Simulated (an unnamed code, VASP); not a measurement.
# CaBr2: VASP beside the unnamed code, part 2 of 2

Aim: how closely do two programs agree when they are given the same cell, functional and k mesh?

VASP 6.6.1 and the unnamed code.

So far: Starting point; the unnamed code: single point, PBEsol with D3(BJ); VASP: single point, PBEsol with D3(BJ).

The database entry behind the starting cell differs from later determinations by our own check (inner coordinates taken from another compound), so it need not match the best structure at ambient conditions.

## Step 3: VASP: single point, PBEsol with D3(BJ) (continued)

Level of this step: PBEsol with D3(BJ); plane waves and PAW (Br, Ca_pv) (VASP).

Numbers of over 12 decimals in the logs are rounded to 6 here.

From OUTCAR (step 3):

```text
ion  position               nearest neighbor table
   1  0.500  0.175  0.269-   9 2.89   9 2.89
   2  0.500  0.825  0.376-  10 2.87   9 2.89   9 2.89
   3  0.000  0.325  0.388-   9 2.87  10 2.89  10 2.89
   4  0.000  0.675  0.494-  11 2.84  10 2.89  10 2.89
   5  0.500  0.156  0.497-  10 2.83  11 2.85  11 2.85
   6  0.500  0.869  0.610-  12 2.82  11 2.87  11 2.87
   7  0.000  0.354  0.610-  11 2.83  12 2.91  12 2.91
   8  0.000  0.620  0.723-  12 2.78  12 2.78
   9  0.000  0.000  0.323-   3 2.87   1 2.89   1 2.89   2 2.89   2 2.89
  10  0.500  0.500  0.441-   5 2.83   2 2.87   4 2.89   3 2.89   3 2.89   4 2.89
  11  0.000  0.013  0.553-   7 2.83   4 2.84   5 2.85   5 2.85   6 2.87   6 2.87
  12  0.500  0.524  0.665-   8 2.78   8 2.78   6 2.82   7 2.91   7 2.91

  LATTYP: Found a simple orthorhombic cell.
 ALAT       =     4.3420000000
 B/A-ratio  =     1.5824504836
 C/A-ratio  =     6.4115154307

 Subroutine GETGRP returns: Found  2 space group operations
 (whereof  2 operations were pure point group operations)

The static configuration has the point symmetry C_1h.

 Found      6 irreducible k-points:

   k-points           NKPTS =      6   k-points in BZ     NKDIM =      6   number of bands    NBANDS=     72

   dimension x,y,z NGX =    18 NGY =   30 NGZ =  120
   dimension x,y,z NGXF=    36 NGYF=   60 NGZF=  240

   ENCUT  =  300.0 eV  22.05 Ry    4.70 a.u.   6.13  9.70 39.32*2*pi/ulx,y,z

   NELECT =      88.0000    total number of electrons

 k-points in reciprocal lattice and weights: Automatic mesh
   0.00000000  0.00000000  0.00000000       0.083
   0.25000000  0.00000000  0.00000000       0.167
   0.50000000  0.00000000  0.00000000       0.083
   0.00000000  0.33333333  0.00000000       0.167
   0.25000000  0.33333333  0.00000000       0.333
   0.50000000  0.33333333  0.00000000       0.167

 dipolmoment           0.000000      0.000000      0.006608 electrons x Angstroem

 average (electrostatic) potential at core
       1 -66.8452       2 -67.8776       3 -67.7639       4 -67.9043       5 -67.9152
       6 -67.9735       7 -67.8177       8 -67.0496       9 -53.0511      10 -52.9415
      11 -52.8626      12 -52.8374

 E-fermi :  -3.6238

 k-point     1 :       0.0000    0.0000    0.0000
  band No.  band energies     occupation
    ...
     40      -4.1978      2.00000
     41      -4.1624      2.00000
     42      -4.1448      2.00000
     43      -4.1058      2.00000
     44      -3.8759      2.00000
     45       0.4174      0.00000
     46       0.4669      0.00000
     47       0.7524      0.00000
     48       0.8346      0.00000
     49       1.0464      0.00000
    ...

 k-point     2 :       0.2500    0.0000    0.0000
  band No.  band energies     occupation
    ...
     40      -4.4111      2.00000
     41      -4.2230      2.00000
     42      -4.1740      2.00000
     43      -4.1218      2.00000
     44      -3.8681      2.00000
     45       1.0466      0.00000
     46       1.0894      0.00000
     47       1.1678      0.00000
     48       1.2155      0.00000
     49       1.3321      0.00000
    ...

 k-point     3 :       0.5000    0.0000    0.0000
  band No.  band energies     occupation
    ...
     40      -4.5546      2.00000
     41      -4.2870      2.00000
     42      -4.2237      2.00000
     43      -4.0799      2.00000
     44      -3.8556      2.00000
     45       1.0367      0.00000
     46       1.0579      0.00000
     47       1.2877      0.00000
     48       1.3504      0.00000
     49       1.4965      0.00000
    ...

 Edisp (eV)   -2.11461

  Total      -5.00318    -1.99056    -1.24329     0.00000     0.03447     0.00000
  in kB      -9.65154    -3.83995    -2.39841     0.00000     0.06650     0.00000
  external pressure =       -5.30 kB  Pullay stress =        0.00 kB

  energy-cutoff  :      300.00
  volume of cell :      830.54
      direct lattice vectors                 reciprocal lattice vectors
     4.342000000  0.000000000  0.000000000     0.230308614  0.000000000  0.000000000
     0.000000000  6.871000000  0.000000000     0.000000000  0.145539223  0.000000000
     0.000000000  0.000000000 27.838800000     0.000000000  0.000000000  0.035921089

 POSITION                                       TOTAL-FORCE (eV/Angst)
 -----------------------------------------------------------------------------------
      2.17100      1.20242      7.50000         0.000000     -0.451579      0.392794
      2.17100      5.66858     10.46280         0.000000     -0.072701     -0.048318
      0.00000      2.23308     10.79200         0.000000      0.084390      0.057528
      0.00000      4.63792     13.75480         0.000000     -0.158883     -0.090170
      2.17100      1.06972     13.83297         0.000000      0.006315     -0.002707
      2.17100      5.97061     16.99400         0.000000      0.012567      0.015001
      0.00000      2.43567     16.97529         0.000000      0.005180     -0.018885
      0.00000      4.25755     20.13345         0.000000     -0.000778      0.006021
      0.00000      0.00000      8.98140         0.000000      0.568636     -0.214777
      2.17100      3.43550     12.27340         0.000000      0.029340     -0.104868
      0.00000      0.08882     15.39735         0.000000     -0.006386     -0.006103
      2.17100      3.60332     18.52482         0.000000     -0.016101      0.014483
 -----------------------------------------------------------------------------------
    total drift:                                0.000000     -0.003887     -0.003669

  FREE ENERGIE OF THE ION-ELECTRON SYSTEM (eV)
  ---------------------------------------------------
  free  energy   TOTEN  =       -48.8172232048 eV

  energy  without entropy=      -48.8172232048  energy(sigma->0) =      -48.81722320

 vacuum level on the upper side and lower side of the slab         3.428         3.388

 total charge
# of ion       s       p       d       tot
------------------------------------------
    1        1.596   3.253   0.004   4.853
    2        1.593   3.290   0.004   4.887
    3        1.593   3.288   0.004   4.885
    4        1.593   3.292   0.004   4.890
    5        1.594   3.297   0.005   4.897
    6        1.594   3.297   0.005   4.895
    7        1.594   3.291   0.005   4.890
    8        1.596   3.277   0.005   4.878
    9        0.174   6.139   0.410   6.723
   10        0.186   6.163   0.452   6.801
   11        0.193   6.175   0.479   6.847
   12        0.189   6.159   0.459   6.807
--------------------------------------------------
tot         13.496  50.920   1.838  66.255

[... 3 further parts left out ...]
```

## Step 4: Side by side

Known differences besides the PAW data sets themselves: the data sets hold 96 valence electrons in the unnamed code (default PAW (the set named soft_2) files) and 88 in VASP; the cutoff is 420 eV in the unnamed code and 300 eV in VASP (PREC = Normal); the unnamed code makes its cores anew for this functional, VASP keeps those of its PBE data sets; VASP leaves aspherical gradient terms in its spheres out (LASPH is not set), the unnamed code keeps them. Total energies have different zeros and are not compared.

Compared:

```csv
quantity,unnamed code,VASP,difference
gap on the k mesh (eV),4.278,4.273,+0.005
```

Forces on 10 of the 12 atoms, picked by the larger force of the two programs (eV/Å; atoms numbered as in POSCAR):

```csv
atom,"unnamed code x, y, z","VASP x, y, z"
Br1,"0.000, -0.456, 0.397","0.000, -0.452, 0.393"
Br2,"0.000, -0.070, -0.050","0.000, -0.073, -0.048"
Br3,"0.000, 0.086, 0.061","0.000, 0.084, 0.058"
Br4,"0.000, -0.159, -0.092","0.000, -0.159, -0.090"
Br6,"0.000, 0.015, 0.012","0.000, 0.013, 0.015"
Br7,"0.000, 0.007, -0.016","0.000, 0.005, -0.019"
Ca9,"0.000, 0.570, -0.216","0.000, 0.569, -0.215"
Ca10,"0.000, 0.026, -0.104","0.000, 0.029, -0.105"
Ca11,"0.000, -0.008, -0.006","0.000, -0.006, -0.006"
Ca12,"0.000, -0.014, 0.019","0.000, -0.016, 0.014"
```

The forces differ by 2.6 meV/Å r.m.s., which is 1.8 % of the r.m.s. force of 0.15 eV/Å (both taken over all components).

## Step 5: Summary of results

| Item | Value |
| --- | --- |
| r.m.s. force difference (single point, PBEsol with D3(BJ)) | 2.6 meV/Å |

What this shows: The r.m.s. force difference is 2.6 meV/Å (single point, PBEsol with D3(BJ)), within the 12 meV/Å picked in this series as the mark of a large difference. Differences of this kind measure data sets and numerical settings, not the functional's error against experiment.

What the underlying runs cost (PBEsol+D3(BJ), CaBr2, 12 atoms, k-mesh 4×3×1), on shared hosts:

| program | run | cutoff | hardware | wall time |
| --- | --- | --- | --- | --- |
| VASP | SCF and DOS | 300 eV | 4 MPI ranks of AMD EPYC 7R43 (Zen 3) | not given |
| unnamed code | SCF | 420 eV | 4 threads of Arm Neoverse V1 | 15 s |

[Lines on the potential files, build, host, timing and source positions are cut from VASP's logs without a mark.]

[Logs are printed without paths, hosts, clocks, repeated set-up lines and the standing remarks that a program may print on its own settings, such as how far it seeks lower states.]

[Hosts, paths, dates, database ids (printed as entryN), source tags and the programs' standing remarks are cut or masked in the printed files.]
